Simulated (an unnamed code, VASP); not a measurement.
## Zn9Ge20O49 (glassy 69GeO2-31ZnO (mol %)) in two plane-wave programs

Wanted: the spread between two codes on one cell, functional and k mesh. The cell is taken from a series of runs on this material, whose earlier steps may have relaxed, scaled, displaced or heated it; both programs get it as it stands.

Main program and level: unnamed code; plane waves, with VASP 6.6.1 beside it; PBE.

## 1. Starting point

The cell holds 78 atoms: 20 Ge, 9 Zn and 49 O. Its edges and angles: a = 10.468 Å, b = 10.468 Å, c = 10.468 Å, α = 90.0°, β = 90.0°, γ = 90.0°. As first built, before any earlier steps moved the atoms or strained the cell (in the runner's words): 78 atoms (20 Ge, 9 Zn, 49 O) placed at random at 3.98 g/cm^3, melted at 4000 K for 10 ps at fixed volume with the Morse and Coulomb pair potential with partial charges (Pedone, Malavasi, Menziani, Cormack and Segre, J. Phys. Chem. B 110, 11780 (2006)). Quenched from 4000 K to 300 K at 20 K/ps and fixed volume, held 10 ps at zero pressure. The cell carries charge +1.

## 2. The unnamed code: single point, PBE

The unnamed code runs on its PAW soft_1 files.

A single point takes one fixed geometry, so differences don't come from the geometry; what else differs is listed under the comparison.

input.yaml

```yaml
crystal:
  lattice:
    - [10.46827, 0.0, 0.0]
    - [0.0, 10.46827, 0.0]
    - [0.0, 0.0, 10.46827]
  atoms:
    - { symbol: Ge, position: [0.42168, 0.06383, 0.31696] }
    - { symbol: Ge, position: [0.77898, 0.38086, 0.64116] }
    - { symbol: Ge, position: [0.52287, 0.3353, 0.82529] }
    - { symbol: Ge, position: [0.62368, 0.01204, 0.53135] }
    - { symbol: Ge, position: [0.18849, 0.03425, 0.52612] }
    - { symbol: Ge, position: [0.11041, 0.96336, 0.1994] }
    - { symbol: Ge, position: [0.68196, 0.9953, 0.15522] }
    - { symbol: Ge, position: [0.24051, 0.37044, 0.9018] }
    - { symbol: Ge, position: [0.0258, 0.70728, 0.32297] }
    - { symbol: Ge, position: [0.0774, 0.32548, 0.60486] }
    - { symbol: Ge, position: [0.36594, 0.34587, 0.19477] }
    - { symbol: Ge, position: [0.74403, 0.28214, 0.05103] }
    - { symbol: Ge, position: [0.739, 0.67083, 0.71625] }
    - { symbol: Ge, position: [0.29207, 0.56808, 0.38176] }
    - { symbol: Ge, position: [0.61799, 0.73349, 0.99475] }
    - { symbol: Ge, position: [0.4131, 0.04255, 0.76228] }
    - { symbol: Ge, position: [0.00702, 0.15868, 0.96532] }
    - { symbol: Ge, position: [0.3455, 0.86356, 0.01981] }
    - { symbol: Ge, position: [0.12322, 0.66343, 0.89416] }
    - { symbol: Ge, position: [0.58905, 0.70453, 0.43843] }
    - { symbol: Zn, position: [0.63293, 0.51708, 0.20526] }
    - { symbol: Zn, position: [0.64459, 0.28381, 0.35886] }
    - { symbol: Zn, position: [0.2733, 0.537, 0.67981] }
    - { symbol: Zn, position: [0.89657, 0.43474, 0.35464] }
    - { symbol: Zn, position: [0.90234, 0.95455, 0.41163] }
    - { symbol: Zn, position: [0.91054, 0.07145, 0.67876] }
    - { symbol: Zn, position: [0.02052, 0.77576, 0.62454] }
    - { symbol: Zn, position: [0.88153, 0.86993, 0.90095] }
    - { symbol: Zn, position: [0.88721, 0.62557, 0.08773] }
    - { symbol: O, position: [0.18459, 0.69783, 0.3782] }
    - { symbol: O, position: [0.95955, 0.56908, 0.24653] }
    - { symbol: O, position: [0.15577, 0.20201, 0.5254] }
    - { symbol: O, position: [0.6278, 0.36718, 0.95615] }
    - { symbol: O, position: [0.26999, 0.47926, 0.24046] }
    - { symbol: O, position: [0.26106, 0.46411, 0.51247] }
    - { symbol: O, position: [0.91733, 0.2721, 0.665] }
    - { symbol: O, position: [0.55266, 0.13216, 0.42231] }
    - { symbol: O, position: [0.78812, 0.04124, 0.54326] }
    - { symbol: O, position: [0.93541, 0.76473, 0.45193] }
    - { symbol: O, position: [0.67568, 0.662, 0.30558] }
    - { symbol: O, position: [0.43136, 0.64042, 0.44011] }
    - { symbol: O, position: [0.93631, 0.04269, 0.85999] }
    - { symbol: O, position: [0.38998, 0.45016, 0.81253] }
    - { symbol: O, position: [0.35787, 0.33788, 0.02854] }
    - { symbol: O, position: [0.33076, 0.98642, 0.43558] }
    - { symbol: O, position: [0.2755, 0.94688, 0.15473] }
    - { symbol: O, position: [0.32848, 0.19565, 0.26468] }
    - { symbol: O, position: [0.89848, 0.28963, 0.98062] }
    - { symbol: O, position: [0.27192, 0.00832, 0.68228] }
    - { symbol: O, position: [0.01812, 0.07213, 0.10961] }
    - { symbol: O, position: [0.43004, 0.95582, 0.908] }
    - { symbol: O, position: [0.96298, 0.70122, 0.94038] }
    - { symbol: O, position: [0.70622, 0.60207, 0.05461] }
    - { symbol: O, position: [0.78635, 0.01224, 0.27826] }
    - { symbol: O, position: [0.5174, 0.3848, 0.25968] }
    - { symbol: O, position: [0.64968, 0.63445, 0.57969] }
    - { symbol: O, position: [0.03229, 0.44401, 0.49131] }
    - { symbol: O, position: [0.71947, 0.8705, 0.03267] }
    - { symbol: O, position: [0.85054, 0.79766, 0.72224] }
    - { symbol: O, position: [0.57878, 0.8727, 0.44959] }
    - { symbol: O, position: [0.46189, 0.74312, 0.0609] }
    - { symbol: O, position: [0.04579, 0.96257, 0.59559] }
    - { symbol: O, position: [0.16597, 0.51532, 0.9634] }
    - { symbol: O, position: [0.15676, 0.39178, 0.73884] }
    - { symbol: O, position: [0.82294, 0.5199, 0.72833] }
    - { symbol: O, position: [0.41562, 0.2054, 0.81092] }
    - { symbol: O, position: [0.14626, 0.67252, 0.7249] }
    - { symbol: O, position: [0.56381, 0.01429, 0.68827] }
    - { symbol: O, position: [0.08551, 0.00716, 0.3604] }
    - { symbol: O, position: [0.62809, 0.31925, 0.68953] }
    - { symbol: O, position: [0.61536, 0.70999, 0.8277] }
    - { symbol: O, position: [0.20544, 0.79735, 0.95648] }
    - { symbol: O, position: [0.76322, 0.35293, 0.20756] }
    - { symbol: O, position: [0.15773, 0.21866, 0.9255] }
    - { symbol: O, position: [0.51463, 0.98351, 0.19742] }
    - { symbol: O, position: [0.024, 0.8139, 0.18893] }
    - { symbol: O, position: [0.68105, 0.12712, 0.04791] }
    - { symbol: O, position: [0.76304, 0.37968, 0.47065] }
total_charge: 1
kpoints:
  mp_grid: { grid: [1, 1, 1] }
hamiltonian:
  xc: pbe
  pseudopotentials: { kind: paw, paw: { folder: soft_1 } }
scf:
  occupations: { method: fermi_dirac, width: 0.01 }
  lower_state_search: "off"
output:
  forces: true
  stress: true
  populations: true
  dos:
    method: { smearing: { sigma: 0.08 } }
    de: 0.1
    projected: { site_lists: { Ge: [Ge], O: [O], Zn: [Zn] } }
  eigenvalues: true
  write_density: true
  write_potential: true
  volumetric_format: npy
magnetization:
  spin_polarized: true
  initial_magnetization: 1
```

Run with:

```console
$ dft run input.yaml --threads 4 --pin off --max-ram 8192MiB --backend cpu --events-out ev --progress --plain --runs-dir out
```

Numbers of over 12 decimals in the logs are rounded to 6 here.

The program printed:

```text
Engine: dft, x86_64-unknown-linux-gnu
Pseudopotentials: kind: paw
Pseudopotential: Ge, paw, valence charge 14, recommended cutoff 420 eV (normal), soft_1/Ge.paw
Pseudopotential: Zn, paw, valence charge 12, recommended cutoff 420 eV (normal), soft_1/Zn.paw
Pseudopotential: O, paw, valence charge 6, recommended cutoff 420 eV (normal), soft_1/O.paw
Functional definition: PBE
  parameter kappa = 0.804
  parameter beta = 0.066725
  exchange = pbe_x(kappa = kappa, mu = beta*pi^2/3)
  correlation = pbe_c(beta = beta)
Crystal: 78 atoms, lattice volume = 1147.162 Å³
Basis set: ecut = 420 eV, 22335 PW (Γ), exchange–correlation on 144×144×144 points (8 copies of the dense FFT grid, shifted against one another)
Bands: 419, of which v1, the nominal top of the filled ones, is band 341 counted from 1 (340 counted from 0)
Symmetry: 1 space group operations
Space group: P1 (ITA 1), of the structure as read, at distance tolerance 1.0e-4 Å
Magnetic group: BNS 1.1 (UNI 1), of the structure as read, at distance tolerance 1.0e-4 Å
k-points: 1
Non-local potential: Ge, projectors of the file, l = 0: 2, l = 1: 2, l = 2: 3, l = 3: 1
Non-local potential: Zn, projectors of the file, l = 0: 2, l = 1: 2, l = 2: 3, l = 3: 1
Non-local potential: O, projectors of the file, l = 0: 2, l = 1: 2, l = 2: 1
PAW form: soft (Blöchl's): semilocal exchange-correlation on the pseudo side does not see the compensation charge
PAW one-centre angular grid: Ge, 590 points (default); XC on 64 Gauss nodes
PAW one-centre angular grid: Zn, 590 points (default); XC on 64 Gauss nodes
PAW one-centre angular grid: O, 110 points (default); XC on 64 Gauss nodes
Initial density: superposition of atomic densities (chi_scale 0.1, normalization cell, long waves kept (reshape's long-wave potential 0.95 eV rms))
Starting moments: Σ|m| = 1 μB on 78 of 78 sites
Initial wavefunctions: pseudopotential atomic-orbital guess
Functional: x = pbe(κ = 0.804, μ = 0.219515), c = pbe(β = 0.066725)
SCF iter   1: F=—  HF=-143598.818612 eV  |F-HF|=—  |Δ(HF+E_count)|=         —  Δρ=5.27e-2 (↑5.11e-2 ↓5.27e-2)  dr2=9.14e1  dr2_m=2.67e-1  M=1.000 μB ∫|m|=1.073 μB  β_m=1.00  ethr=3.10e-3  ⟨swp⟩=6.0  Hψ=3386  notcnv=0
preconditioner: auto → Resta (q_TF=auto, 2.501 Å⁻¹)  ε∞=3.1  [insulator: Δε(μ)=0.164 eV  Ē_g=19.689 eV  σ=0.010 eV  W_gap=1.00  n_scr=304 (ndim 8)  ℏωp=28.6 eV  f_vac=0.146  D(μ)=0.06/eV (n_scr^D=0)  ε∞_Penn≈3.1]
spin=Collinear: Resta preconditioning applied to the charge; magnetization (m = ρ↑ − ρ↓) channel mixes plain (no charge-response kernel on spin).
SCF iter   2: F=—  HF=-143580.193112 eV  |F-HF|=—  |Δ(HF+E_count)|=         —  Δρ=3.33e-2 (↑2.97e-2 ↓3.33e-2)  dr2=3.07e1  dr2_m=6.16e-1  M=0.920 μB ∫|m|=1.108 μB  β_m=0.30  ethr=3.10e-3  ⟨swp⟩=2.0  Hψ=1356  notcnv=0  defer=142
Mixer restart at iter 2: flushing history
SCF iter   3: F=—  HF=-143574.956400 eV  |F-HF|=—  |Δ(HF+E_count)|=    5.24e0  Δρ=2.11e-2 (↑2.01e-2 ↓2.11e-2)  dr2=1.22e1  dr2_m=3.27e-1  M=1.000 μB ∫|m|=1.149 μB  β_m=0.30  ethr=3.10e-3  ⟨swp⟩=2.0  Hψ=980  notcnv=0  defer=142
SCF iter   4: F=—  HF=-143571.908221 eV  |F-HF|=—  |Δ(HF+E_count)|=    3.05e0  Δρ=8.79e-3 (↑8.79e-3 ↓8.04e-3)  dr2=1.91e0  dr2_m=8.49e-2  M=0.988 μB ∫|m|=1.116 μB  β_m=0.30  ethr=1.79e-3  ⟨swp⟩=3.5  Hψ=1370  notcnv=0  defer=140
SCF iter   5: F=—  HF=-143571.838869 eV  |F-HF|=—  |Δ(HF+E_count)|=   6.94e-2  Δρ=7.17e-3 (↑3.66e-3 ↓7.17e-3)  dr2=7.59e-1  dr2_m=1.67e-1  M=1.000 μB ∫|m|=1.144 μB  β_m=0.30  ethr=2.80e-4  ⟨swp⟩=3.0  Hψ=1375  notcnv=0  defer=138
SCF iter   6: F=—  HF=-143571.872597 eV  |F-HF|=—  |Δ(HF+E_count)|=   3.37e-2  Δρ=4.35e-3 (↑3.02e-3 ↓4.35e-3)  dr2=2.54e-1  dr2_m=7.87e-2  M=1.000 μB ∫|m|=1.136 μB  β_m=0.30  ethr=1.11e-4  ⟨swp⟩=2.0  Hψ=1111  notcnv=0  defer=138
SCF iter   7: F=—  HF=-143571.986537 eV  |F-HF|=—  |Δ(HF+E_count)|=   1.14e-1  Δρ=3.40e-3 (↑2.90e-3 ↓3.40e-3)  dr2=5.07e-1  dr2_m=1.60e-2  M=0.940 μB ∫|m|=1.071 μB  β_m=0.30  ethr=3.73e-5  ⟨swp⟩=3.0  Hψ=1286  notcnv=0  defer=138
SCF iter   8: F=—  HF=-143571.982813 eV  |F-HF|=—  |Δ(HF+E_count)|=   3.72e-3  Δρ=2.42e-3 (↑1.87e-3 ↓2.42e-3)  dr2=4.49e-2  dr2_m=3.92e-2  M=1.000 μB ∫|m|=1.130 μB  β_m=0.30  ethr=3.73e-5  ⟨swp⟩=3.0  Hψ=1248  notcnv=0  defer=138
SCF iter   9: F=—  HF=-143572.000466 eV  |F-HF|=—  |Δ(HF+E_count)|=   1.77e-2  Δρ=2.05e-3 (↑1.13e-3 ↓2.05e-3)  dr2=2.83e-2  dr2_m=2.42e-2  M=1.000 μB ∫|m|=1.129 μB  β_m=0.30  ethr=6.60e-6  ⟨swp⟩=2.5  Hψ=1014  notcnv=0  defer=138
SCF iter  10: F=—  HF=-143572.006246 eV  |F-HF|=—  |Δ(HF+E_count)|=   5.78e-3  Δρ=1.36e-3 (↑9.19e-4 ↓1.36e-3)  dr2=8.80e-3  dr2_m=1.27e-2  M=1.000 μB ∫|m|=1.126 μB  β_m=0.30  ethr=4.16e-6  ⟨swp⟩=3.0  Hψ=914  notcnv=0  defer=138
Mixer restart at iter 10: flushing history
spin-set hold released at iteration 10 (site moments contracting): the magnetisation degrees of freedom join the quasi-Newton model from the next iteration; the mixer history was flushed
[...]
k-point 0 ↓: bands = [... 337 lower, 3.7545, 3.8247, 3.8449, 4.0878, 5.6712, 7.3267, 7.6194, 7.7230, ... 74 higher]
--- Löwdin populations: 78 sites ---
  site symbol       q [e]    m [muB]
     0     Ge     12.5261    -0.0001
     1     Ge     12.5228    -0.0025
     2     Ge     12.4951    -0.0002
     3     Ge     12.5226    -0.0004
     4     Ge     12.5371    -0.0005
     5     Ge     12.5236    -0.0001
     6     Ge     12.5488    -0.0001
     7     Ge     12.5358    -0.0007
     8     Ge     12.5868    -0.0001
     9     Ge     12.5429    -0.0150
    10     Ge     12.4983    -0.0000
    11     Ge     12.5425    -0.0000
    12     Ge     12.5388    -0.0002
    13     Ge     12.5100    -0.0123
    14     Ge     12.5419    -0.0001
    15     Ge     12.4760    -0.0001
    16     Ge     12.5092    -0.0002
    17     Ge     12.4732    -0.0000
    18     Ge     12.5542    -0.0001
    19     Ge     12.5091    -0.0022
    20     Zn     10.5094     0.0005
    21     Zn     10.4934     0.0009
    22     Zn     10.4630     0.0038
    23     Zn     10.4858     0.0106
[...]
70      O      6.6735     0.0002
    71      O      6.7039    -0.0000
    72      O      6.9614     0.0042
    73      O      6.6747     0.0009
    74      O      6.6685     0.0004
    75      O      6.7258     0.0004
    76      O      6.6900     0.0006
    77      O      6.9466     0.0451
  spilling = 0.006547 (of n_electrons = 681.000000)
```

Elapsed: 28 s, on 4 threads of Intel Xeon Platinum 8559C (Emerald Rapids), shared host; peak memory 2.7 GiB.

[end of part 1 of 2]

[Lines on the potential files, build, host, timing and source positions are cut from VASP's logs without a mark.]

[Logs are printed without paths, hosts, clocks, repeated set-up lines and the standing remarks that a program may print on its own settings, such as how far it seeks lower states.]

[Hosts, paths, dates, database ids (printed as entryN), source tags and the programs' standing remarks are cut or masked in the printed files.]

[VASP runs that did not converge can be left out without a line of their own.]
